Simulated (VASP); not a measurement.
# MgTe2Pb: what each functional gives, and what it costs, part 3 of 8

How does the gap of MgTe2Pb depend on the functional? The cell is invented: it takes the structure of a Materials Project entry for MgCdTe2 (space group 115 there), with some of its atoms replaced by other elements, volume scaled by an estimate. It may not be a known or stable phase. LASPH is on for some levels and off for others; the table marks which.

VASP 6.6.1, plane waves and PAW; the level of theory is named at each step.

Still holding for the runs below: Spin-orbit coupling is off here; with elements this heavy it splits and shifts levels by tenths of an eV or more.

So far, least gap on mesh and path (eV): step 4 (bands, level PBE, k 3×3×2) 0.890; step 5 (bands, level LDA, k 3×3×2) 0.758. The relaxed cell has a = 4.856, c = 6.989 Å (conventional setting).

## 6. Bands with PBEsol, k 3×3×2

This step: PBEsol; plane waves and PAW (Pb_d, Te, Mg); invented cell (VASP 6.6.1).

PBEsol restores the gradient expansion of exchange and is tuned for the cells of solids.

File INCAR:

```
SYSTEM = MgTe2Pb
PREC = Accurate
ENCUT = 400
EDIFF = 1E-06
NELM = 100
ISMEAR = 0
SIGMA = 0.02
LREAL = .FALSE.
ALGO = Normal
GGA = PS
NBANDS = 28
LORBIT = 11
LWAVE = .FALSE.
LCHARG = .FALSE.
KPAR = 2
NCORE = 2
```

File POSCAR:

```
MgTe2Pb
1.0
    4.8556872069      0.0000000000      0.0000000000
    0.0000000000      4.8556872069      0.0000000000
    0.0000000000      0.0000000000      6.9888935447
Pb Te Mg
1 2 1
Direct
    0.0000000000      0.0000000000      0.0000000000
    0.0000000000      0.5000000000      0.2884569215
    0.5000000000      0.0000000000      0.7115430785
    0.5000000000      0.5000000000      0.5000000000
```

File KPOINTS:

```
Automatic mesh
0
Gamma
3 3 2
0 0 0
```

File KPOINTS_OPT:

```
Line mode
16
Line-mode
Reciprocal
  0.00000000   0.00000000   0.00000000 GAMMA
  0.00000000   0.50000000   0.00000000 X

  0.00000000   0.50000000   0.00000000 X
  0.50000000   0.50000000   0.00000000 M

  0.50000000   0.50000000   0.00000000 M
  0.00000000   0.00000000   0.00000000 GAMMA

  0.00000000   0.00000000   0.00000000 GAMMA
  0.00000000   0.00000000   0.50000000 Z

  0.00000000   0.00000000   0.50000000 Z
  0.00000000   0.50000000   0.50000000 R

  0.00000000   0.50000000   0.50000000 R
  0.50000000   0.50000000   0.50000000 A

  0.50000000   0.50000000   0.50000000 A
  0.00000000   0.00000000   0.50000000 Z

  0.00000000   0.50000000   0.00000000 X
  0.00000000   0.50000000   0.50000000 R

  0.50000000   0.50000000   0.00000000 M
  0.50000000   0.50000000   0.50000000 A
```

Potentials, in the order of the species: Pb_d, Te and Mg (PBE family, release 64).

Command:

```sh
mpirun -np 4 vasp_std
```

Numbers of over 12 decimals in the logs are rounded to 6 here.

Output:

```text
[banner, memory and clock lines left out]
running    4 mpi-ranks, on    1 nodes
[...]
[... a notice as in an earlier step ...]

 LDA part: xc-table for (Slater+PW92), standard interpolation
 POSCAR, INCAR and KPOINTS ok, starting setup
[...]
entering main loop
       N       E                     dE             d eps       ncg     rms          rms(c)
DAV:   1     0.186275750511E+03    0.18628E+03   -0.93708E+03   336   0.676E+02
DAV:   2     0.180727193634E+01   -0.18447E+03   -0.17450E+03   356   0.201E+02
DAV:   3    -0.143283586542E+02   -0.16136E+02   -0.15958E+02   436   0.682E+01
DAV:   4    -0.148837734704E+02   -0.55541E+00   -0.55510E+00   428   0.155E+01
[...]
DAV:  12    -0.144101455807E+02    0.90855E-05   -0.41593E-05   452   0.266E-02    0.143E-02
DAV:  13    -0.144101622459E+02   -0.16665E-04   -0.36417E-05   368   0.187E-02    0.157E-02
DAV:  14    -0.144101622346E+02    0.11251E-07   -0.81769E-07   348   0.472E-03
   1 F= -.14410162E+02 E0= -.14410162E+02  d E =-.212589E-11
 Start KPOINTS_OPT (optional k-point list driver)
k-point batch [1-6\144]
       N       E                     dE             ncg
DAV:   1     0.163228179907E+03   -0.13866E+03      336
DAV:   2    -0.943734886115E+03   -0.11070E+04      388
DAV:   3    -0.103439803935E+04   -0.90663E+02      436
DAV:   4    -0.103734962302E+04   -0.29516E+01      404
DAV:   5    -0.103748439703E+04   -0.13477E+00      492
DAV:   6    -0.103749038806E+04   -0.59910E-02      440
DAV:   7    -0.103749043228E+04   -0.44218E-04      492
DAV:   8    -0.103749043307E+04   -0.79247E-06      360
[...]
k-point batch [139-144\144]
       N       E                     dE             ncg
DAV:   1     0.372465150210E+02   -0.41831E+04      336
DAV:   2    -0.994248627107E+03   -0.10315E+04      376
DAV:   3    -0.107916939786E+04   -0.84921E+02      440
DAV:   4    -0.108172240386E+04   -0.25530E+01      396
DAV:   5    -0.108186251954E+04   -0.14012E+00      532
DAV:   6    -0.108186454174E+04   -0.20222E-02      444
DAV:   7    -0.108186458291E+04   -0.41174E-04      520
DAV:   8    -0.108186458325E+04   -0.33384E-06      348
```

Elapsed: 22 s, on 4 MPI ranks of Intel Xeon 6975P-C (Granite Rapids), shared host; peak memory 0.66 GiB; 80 s of CPU time.

From OUTCAR (step 6):

```text
  Total       -1.0529245     -1.0529245     -1.3988234      0.0000000      0.0000000      0.0000000
  in kB      -10.2375957    -10.2375957    -13.6007743      0.0000000      0.0000000      0.0000000
  external PRESSURE =     -11.3586552 kB  Pullay stress =       0.0000000 kB

 POSITION                                       TOTAL-FORCE (eV/Angst)
 -----------------------------------------------------------------------------------
      0.00000      0.00000      0.00000        -0.000000     -0.000000      0.000000
      0.00000      2.42784      2.01599         0.000000     -0.000000     -0.135748
      2.42784      0.00000      4.97290        -0.000000     -0.000000      0.135748
      2.42784      2.42784      3.49445         0.000000      0.000000      0.000000
 -----------------------------------------------------------------------------------
    total drift:                                0.000000      0.000000     -0.000000

  FREE ENERGIE OF THE ION-ELECTRON SYSTEM (eV)
  ---------------------------------------------------
  free  energy   TOTEN  =       -14.4101622346 eV

  energy  without entropy=      -14.4101622346  energy(sigma->0) =      -14.41016223

[... 2 parts as in an earlier step ...]

[... 1 further part left out ...]
[key lines of the parts left out:]
E-fermi :   2.5199
```

The PAW data sets were made with PBE, which is usual practice but a small mismatch for other functionals.

The electronic bands at the labelled points (eV, zero at the valence-band top; v1 is the highest filled band, c1 the lowest empty one):

```tsv
point	v4	v3	v2	v1	c1	c2	c3	c4
Γ	-2.07	-1.68	-1.26	-1.26	1.31	1.57	2.07	2.07
0.47 of the way	-2.34	-2.00	-1.37	-0.69	1.50	2.06	2.23	2.58
X	-2.77	-1.82	-1.80	-0.32	2.17	2.18	2.48	2.60
0.47 of the way	-2.70	-2.39	-2.22	-0.57	1.52	1.53	3.34	3.39
M	-2.60	-2.60	-2.29	-1.31	0.81	0.81	2.69	4.61
0.47 of the way	-2.84	-2.14	-2.04	-0.55	1.23	2.20	2.98	3.66
Γ	-2.07	-1.68	-1.26	-1.26	1.31	1.57	2.07	2.07
0.47 of the way	-2.40	-1.49	-1.49	-1.06	1.17	1.84	2.34	2.34
Z	-2.06	-1.95	-1.95	-0.57	0.90	2.24	2.55	2.71
0.53 of the way	-2.09	-1.93	-1.84	-0.91	1.51	2.29	2.39	2.70
R	-1.81	-1.81	-1.75	-1.66	1.08	2.11	2.83	2.96
0.47 of the way	-2.61	-2.24	-1.95	-0.59	1.69	1.88	3.44	3.58
A	-2.82	-2.82	-2.55	0.00	2.19	2.19	3.13	3.64
0.47 of the way	-2.84	-2.08	-1.72	-0.56	1.47	2.46	2.95	3.98
Z	-2.06	-1.95	-1.95	-0.57	0.90	2.24	2.55	2.71
jump to X	-2.77	-1.82	-1.80	-0.32	2.17	2.18	2.48	2.60
0.47 of the way	-2.31	-1.82	-1.78	-0.81	1.64	2.30	2.48	2.77
R	-1.81	-1.81	-1.75	-1.66	1.08	2.11	2.83	2.96
jump to M	-2.60	-2.60	-2.29	-1.31	0.81	0.81	2.69	4.61
0.47 of the way	-2.70	-2.70	-2.41	-0.72	1.28	1.28	3.12	3.95
A	-2.82	-2.82	-2.55	0.00	2.19	2.19	3.13	3.64
```

Of the projections kept (Pb, Te, Mg), the largest for each band there; the rest of the weight can lie on other orbitals:

```tsv
point	v4	v3	v2	v1	c1	c2	c3	c4
Γ	Te 0.70	Te 0.82	Te 0.90	Te 0.90	Pb 0.54	Te 0.49	Pb 0.72	Pb 0.72
X	Te 0.72	Te 0.93	Te 0.77	Te 0.78	Te 0.51	Pb 0.63	Pb 0.71	Te 0.53
M	Te 0.76	Te 0.76	Te 0.92	Te 0.77	Pb 0.58	Pb 0.58	Mg 0.50	Pb 0.54
Γ	Te 0.70	Te 0.82	Te 0.90	Te 0.90	Pb 0.54	Te 0.49	Pb 0.72	Pb 0.72
Z	Te 0.92	Te 0.75	Te 0.75	Te 0.79	Pb 0.73	Te 0.50	Te 0.65	Pb 0.63
R	Te 0.86	Te 0.93	Te 0.78	Te 0.79	Te 0.39	Pb 0.72	Pb 0.60	Te 0.39
```

The gap is 0.81 eV, indirect, from A to M. Against PBE that is -0.08 eV; the cost is about the same.

## 7. Bands with r2SCAN, k 3×3×2

This step: r2SCAN; plane waves and PAW (Pb_d, Te, Mg); invented cell (VASP 6.6.1).

r2SCAN adds the kinetic-energy density, costs more than a GGA and is run with LASPH.

INCAR, as its differences from that of step 6:

```diff
@@ -9,3 +9,4 @@
 ALGO = Normal
-GGA = PS
+METAGGA = R2SCAN
+LASPH = .TRUE.
 NBANDS = 28
```

POSCAR is that of step 6.

KPOINTS is that of step 6.

KPOINTS_OPT is that of step 6.

Command:

```sh
mpirun -np 4 vasp_std
```

Output:

```text
[banner, memory and clock lines left out]
running    4 mpi-ranks, on    1 nodes
[...]
[... a notice as in an earlier step ...]

 LDA part: xc-table for (None), standard interpolation
 POSCAR, INCAR and KPOINTS ok, starting setup
[...]
entering main loop
       N       E                     dE             d eps       ncg     rms          rms(c)
DAV:   1     0.877883672311E+02    0.87788E+02   -0.95791E+03   336   0.693E+02
DAV:   2    -0.102489956922E+03   -0.19028E+03   -0.18002E+03   348   0.207E+02
DAV:   3    -0.118890313132E+03   -0.16400E+02   -0.16219E+02   436   0.696E+01
DAV:   4    -0.119421741559E+03   -0.53143E+00   -0.53104E+00   420   0.157E+01
[...]
DAV:  12    -0.113720065849E+03   -0.22696E-05   -0.16043E-05   396   0.339E-02    0.250E-02
DAV:  13    -0.113720068243E+03   -0.23942E-05   -0.60264E-06   384   0.150E-02    0.980E-03
DAV:  14    -0.113720067672E+03    0.57095E-06   -0.24318E-07   260   0.321E-03
   1 F= -.11372007E+03 E0= -.11372007E+03  d E =-.285283E-20
 Start KPOINTS_OPT (optional k-point list driver)
k-point batch [1-6\144]
       N       E                     dE             ncg
DAV:   1     0.146456642821E+03   -0.15544E+03      336
DAV:   2    -0.100406658086E+04   -0.11505E+04      388
DAV:   3    -0.109786433854E+04   -0.93798E+02      444
DAV:   4    -0.110078493474E+04   -0.29206E+01      388
DAV:   5    -0.110093216883E+04   -0.14723E+00      500
DAV:   6    -0.110093817330E+04   -0.60045E-02      424
DAV:   7    -0.110093822313E+04   -0.49828E-04      508
DAV:   8    -0.110093822404E+04   -0.91189E-06      352
[...]
k-point batch [139-144\144]
       N       E                     dE             ncg
DAV:   1     0.149362836048E+02   -0.42054E+04      336
DAV:   2    -0.105545413210E+04   -0.10704E+04      376
DAV:   3    -0.114327676258E+04   -0.87823E+02      440
DAV:   4    -0.114582667008E+04   -0.25499E+01      392
DAV:   5    -0.114596625815E+04   -0.13959E+00      516
DAV:   6    -0.114596715506E+04   -0.89691E-03      428
DAV:   7    -0.114596719522E+04   -0.40157E-04      528
DAV:   8    -0.114596719546E+04   -0.23987E-06      340
```

Wall time 62 s (4 MPI ranks); peak memory 0.69 GiB.

OUTCAR, selected parts (step 7):

```text
  Total       -0.5239758     -0.5239758     -0.6096051      0.0000000      0.0000000      0.0000000
  in kB       -5.0946222     -5.0946222     -5.9271970      0.0000000      0.0000000      0.0000000
  external PRESSURE =      -5.3721472 kB  Pullay stress =       0.0000000 kB

 POSITION                                       TOTAL-FORCE (eV/Angst)
 -----------------------------------------------------------------------------------
      0.00000      0.00000      0.00000         0.000000     -0.000000      0.000000
      0.00000      2.42784      2.01599         0.000000      0.000000     -0.040103
      2.42784      0.00000      4.97290         0.000000     -0.000000      0.040103
      2.42784      2.42784      3.49445         0.000000      0.000000      0.000000
 -----------------------------------------------------------------------------------
    total drift:                               -0.000000      0.000000     -0.000000

  FREE ENERGIE OF THE ION-ELECTRON SYSTEM (eV)
  ---------------------------------------------------
  free  energy   TOTEN  =      -113.7200676721 eV

  energy  without entropy=     -113.7200676721  energy(sigma->0) =     -113.72006767

[... 2 parts as in an earlier step ...]

[... 1 further part left out ...]
[key lines of the parts left out:]
E-fermi :   2.5318
```

The electronic bands at the labelled points (eV, zero at the valence-band top; v1 is the highest filled band, c1 the lowest empty one):

```tsv
point	v4	v3	v2	v1	c1	c2	c3	c4
Γ	-2.01	-1.77	-1.38	-1.38	1.56	1.98	2.32	2.32
0.47 of the way	-2.47	-2.10	-1.49	-0.70	1.75	2.44	2.47	2.91
X	-2.89	-1.96	-1.90	-0.31	2.42	2.50	2.72	3.08
0.47 of the way	-2.82	-2.49	-2.35	-0.58	1.78	1.79	3.66	3.84
M	-2.72	-2.72	-2.44	-1.32	1.06	1.06	3.04	4.96
0.47 of the way	-2.95	-2.25	-2.16	-0.56	1.50	2.44	3.32	4.15
Γ	-2.01	-1.77	-1.38	-1.38	1.56	1.98	2.32	2.32
0.47 of the way	-2.54	-1.61	-1.61	-1.07	1.46	2.25	2.59	2.59
Z	-2.20	-2.05	-2.05	-0.60	1.23	2.69	2.92	2.96
0.53 of the way	-2.20	-2.07	-1.95	-0.93	1.90	2.56	2.63	3.05
R	-1.96	-1.93	-1.86	-1.70	1.45	2.35	3.11	3.31
0.47 of the way	-2.73	-2.35	-2.08	-0.59	2.00	2.12	3.77	3.95
A	-2.94	-2.94	-2.70	0.00	2.45	2.45	3.44	4.04
0.47 of the way	-2.96	-2.21	-1.84	-0.57	1.77	2.72	3.28	4.37
Z	-2.20	-2.05	-2.05	-0.60	1.23	2.69	2.92	2.96
jump to X	-2.89	-1.96	-1.90	-0.31	2.42	2.50	2.72	3.08
0.47 of the way	-2.41	-1.96	-1.89	-0.81	1.98	2.54	2.78	3.15
R	-1.96	-1.93	-1.86	-1.70	1.45	2.35	3.11	3.31
jump to M	-2.72	-2.72	-2.44	-1.32	1.06	1.06	3.04	4.96
0.47 of the way	-2.82	-2.82	-2.55	-0.72	1.53	1.53	3.48	4.28
A	-2.94	-2.94	-2.70	0.00	2.45	2.45	3.44	4.04
```

Of the projections kept (Pb, Te, Mg), the largest for each band there; the rest of the weight can lie on other orbitals:

```tsv
point	v4	v3	v2	v1	c1	c2	c3	c4
Γ	Te 0.71	Te 0.84	Te 0.90	Te 0.90	Pb 0.57	Te 0.50	Pb 0.72	Pb 0.72
X	Te 0.74	Te 0.93	Te 0.78	Te 0.77	Te 0.50	Pb 0.64	Pb 0.73	Te 0.53
M	Te 0.77	Te 0.77	Te 0.93	Te 0.77	Pb 0.59	Pb 0.59	Mg 0.50	Pb 0.56
Γ	Te 0.71	Te 0.84	Te 0.90	Te 0.90	Pb 0.57	Te 0.50	Pb 0.73	Pb 0.73
Z	Te 0.92	Te 0.76	Te 0.76	Te 0.79	Pb 0.74	Te 0.51	Te 0.66	Pb 0.65
R	Te 0.93	Te 0.87	Te 0.79	Te 0.78	Te 0.38	Pb 0.73	Pb 0.62	Te 0.40
```

The gap is 1.06 eV, indirect, from A to M. Against PBE that is +0.17 eV; this run took 3.0 times the core time.

## 8. Bands with TB-mBJ, k 3×3×2

This step: TB-mBJ; plane waves and PAW (Pb_d, Te, Mg); invented cell (VASP 6.6.1).

TB-mBJ is a local potential fitted to gaps: it costs far less than a hybrid but gives no energy.

INCAR, as its differences from that of step 7:

```diff
@@ -4,3 +4,3 @@
 EDIFF = 1E-06
-NELM = 100
+NELM = 150
 ISMEAR = 0
@@ -9,3 +9,3 @@
 ALGO = Normal
-METAGGA = R2SCAN
+METAGGA = MBJ
 LASPH = .TRUE.
```

POSCAR is that of step 7.

KPOINTS is that of step 7.

KPOINTS_OPT is that of step 7.

Command:

```sh
mpirun -np 4 vasp_std
```

Output:

```text
[... set-up lines as in an earlier step ...]
 entering main loop
       N       E                     dE             d eps       ncg     rms          rms(c)
DAV:   1     0.201531986473E+04    0.20153E+04   -0.94114E+03   336   0.677E+02
DAV:   2     0.183074846566E+04   -0.18457E+03   -0.17488E+03   360   0.202E+02
DAV:   3     0.181500186655E+04   -0.15747E+02   -0.15590E+02   436   0.681E+01
DAV:   4     0.181446707657E+04   -0.53479E+00   -0.53455E+00   424   0.158E+01
[...]
DAV:  44     0.181757958313E+04    0.33994E-04   -0.18908E-09   180   0.181E-04    0.696E-05
DAV:  45     0.181757957417E+04   -0.89621E-05   -0.91587E-10   176   0.153E-04    0.832E-05
DAV:  46     0.181757957352E+04   -0.64923E-06   -0.38226E-10   180   0.993E-05
   1 F= 0.18175796E+04 E0= 0.18175796E+04  d E =-.369307E-23
 Start KPOINTS_OPT (optional k-point list driver)
k-point batch [1-6\144]
       N       E                     dE             ncg
DAV:   1     0.187153039524E+03   -0.11474E+03      336
DAV:   2    -0.939022162383E+03   -0.11262E+04      388
DAV:   3    -0.103173313941E+04   -0.92711E+02      460
DAV:   4    -0.103485652548E+04   -0.31234E+01      400
DAV:   5    -0.103501728931E+04   -0.16076E+00      484
DAV:   6    -0.103502179766E+04   -0.45083E-02      428
DAV:   7    -0.103502188331E+04   -0.85647E-04      512
DAV:   8    -0.103502188518E+04   -0.18670E-05      364
DAV:   9    -0.103502188525E+04   -0.68084E-07      244
[...]
k-point batch [139-144\144]
       N       E                     dE             ncg
DAV:   1     0.347343476238E+02   -0.41857E+04      344
DAV:   2    -0.985881115911E+03   -0.10206E+04      380
DAV:   3    -0.107135595973E+04   -0.85475E+02      440
DAV:   4    -0.107408391782E+04   -0.27280E+01      428
DAV:   5    -0.107424094627E+04   -0.15703E+00      492
DAV:   6    -0.107424244812E+04   -0.15018E-02      420
DAV:   7    -0.107424252370E+04   -0.75583E-04      528
DAV:   8    -0.107424252455E+04   -0.85222E-06      388
```

Elapsed: 36 s, on 4 MPI ranks; peak memory 0.7 GiB.

Parts of OUTCAR (step 8):

```text
  Total       17.7174408     17.7174408     18.0868807      0.0000000      0.0000000      0.0000000
  in kB      172.2668613    172.2668613    175.8589298      0.0000000      0.0000000      0.0000000
  external PRESSURE =     173.4642175 kB  Pullay stress =       0.0000000 kB

 POSITION                                       TOTAL-FORCE (eV/Angst)
 -----------------------------------------------------------------------------------
      0.00000      0.00000      0.00000         0.000000      0.000000      0.000000
      0.00000      2.42784      2.01599         0.000000      0.000000      0.308108
      2.42784      0.00000      4.97290         0.000000      0.000000     -0.308108
      2.42784      2.42784      3.49445         0.000000     -0.000000      0.000000
 -----------------------------------------------------------------------------------
    total drift:                               -0.000000      0.000000      0.000000

  FREE ENERGIE OF THE ION-ELECTRON SYSTEM (eV)
  ---------------------------------------------------
  free  energy   TOTEN  =      1817.5795735178 eV

  energy  without entropy=     1817.5795735178  energy(sigma->0) =     1817.57957352

[... 2 parts as in an earlier step ...]

[... 1 further part left out ...]
[key lines of the parts left out:]
E-fermi :   2.7766
```

This functional is a potential without an energy, so its energies, forces and stress mean nothing and are not read.

Electronic bands along the path, in eV, zero at the valence-band top; v1 is the highest filled band, c1 the lowest empty one:

```tsv
point	v4	v3	v2	v1	c1	c2	c3	c4
Γ	-1.84	-1.71	-1.39	-1.39	1.86	2.37	2.40	2.40
0.47 of the way	-2.36	-2.01	-1.49	-0.67	2.01	2.55	2.71	3.03
X	-2.68	-1.96	-1.81	-0.31	2.60	2.63	2.78	3.31
0.47 of the way	-2.64	-2.33	-2.27	-0.53	2.06	2.09	3.70	3.96
M	-2.57	-2.57	-2.34	-1.16	1.48	1.48	3.30	4.87
0.47 of the way	-2.75	-2.15	-2.08	-0.51	1.79	2.64	3.38	4.21
Γ	-1.84	-1.71	-1.39	-1.39	1.86	2.37	2.40	2.40
0.47 of the way	-2.42	-1.58	-1.58	-1.00	1.74	2.58	2.64	2.64
Z	-2.16	-1.94	-1.94	-0.55	1.52	2.91	2.98	2.98
0.53 of the way	-2.10	-2.05	-1.85	-0.88	2.12	2.68	2.69	3.27
R	-1.95	-1.89	-1.78	-1.56	1.75	2.44	3.17	3.48
0.47 of the way	-2.59	-2.24	-2.02	-0.54	2.22	2.31	3.76	4.25
A	-2.73	-2.73	-2.55	0.00	2.66	2.66	3.46	4.31
0.47 of the way	-2.76	-2.13	-1.79	-0.52	1.98	2.86	3.35	4.60
Z	-2.16	-1.94	-1.94	-0.55	1.52	2.91	2.98	2.98
jump to X	-2.68	-1.96	-1.81	-0.31	2.60	2.63	2.78	3.31
0.47 of the way	-2.29	-1.96	-1.80	-0.76	2.22	2.61	2.87	3.37
R	-1.95	-1.89	-1.78	-1.56	1.75	2.44	3.17	3.48
jump to M	-2.57	-2.57	-2.34	-1.16	1.48	1.48	3.30	4.87
0.47 of the way	-2.65	-2.65	-2.43	-0.63	1.89	1.89	3.68	4.22
A	-2.73	-2.73	-2.55	0.00	2.66	2.66	3.46	4.31
```

Of the projections kept (Pb, Te, Mg), the largest for each band there; the rest of the weight can lie on other orbitals:

```tsv
point	v4	v3	v2	v1	c1	c2	c3	c4
Γ	Te 0.72	Te 0.85	Te 0.90	Te 0.90	Pb 0.64	Te 0.51	Pb 0.72	Pb 0.72
X	Te 0.76	Te 0.94	Te 0.79	Te 0.79	Pb 0.66	Te 0.47	Pb 0.73	Te 0.52
M	Te 0.79	Te 0.79	Te 0.93	Te 0.78	Pb 0.61	Pb 0.61	Te 0.47	Pb 0.56
Γ	Te 0.72	Te 0.85	Te 0.90	Te 0.90	Pb 0.64	Te 0.51	Pb 0.72	Pb 0.72
Z	Te 0.93	Te 0.78	Te 0.78	Te 0.80	Pb 0.76	Te 0.53	Pb 0.66	Pb 0.66
R	Te 0.94	Te 0.88	Te 0.80	Te 0.78	Pb 0.42	Pb 0.73	Pb 0.62	Te 0.43
```

The gap is 1.48 eV, indirect, from A to M. Against PBE that is +0.59 eV; this run took 1.7 times the core time.

[end of part 3 of 8]

[Lines on the potential files, build, host, timing and source positions are cut from VASP's logs without a mark.]

[Logs are printed without paths, hosts, clocks, repeated set-up lines and the standing remarks that a program may print on its own settings, such as how far it seeks lower states.]

[Hosts, paths, dates, database ids (printed as entryN), source tags and the programs' standing remarks are cut or masked in the printed files.]

[A measured line is paired with the nearest computed mode of its activity, which favours agreement.]

[In band tables of VASP the shares of atoms and orbitals are scaled to a sum of 1 inside the atoms' spheres.]
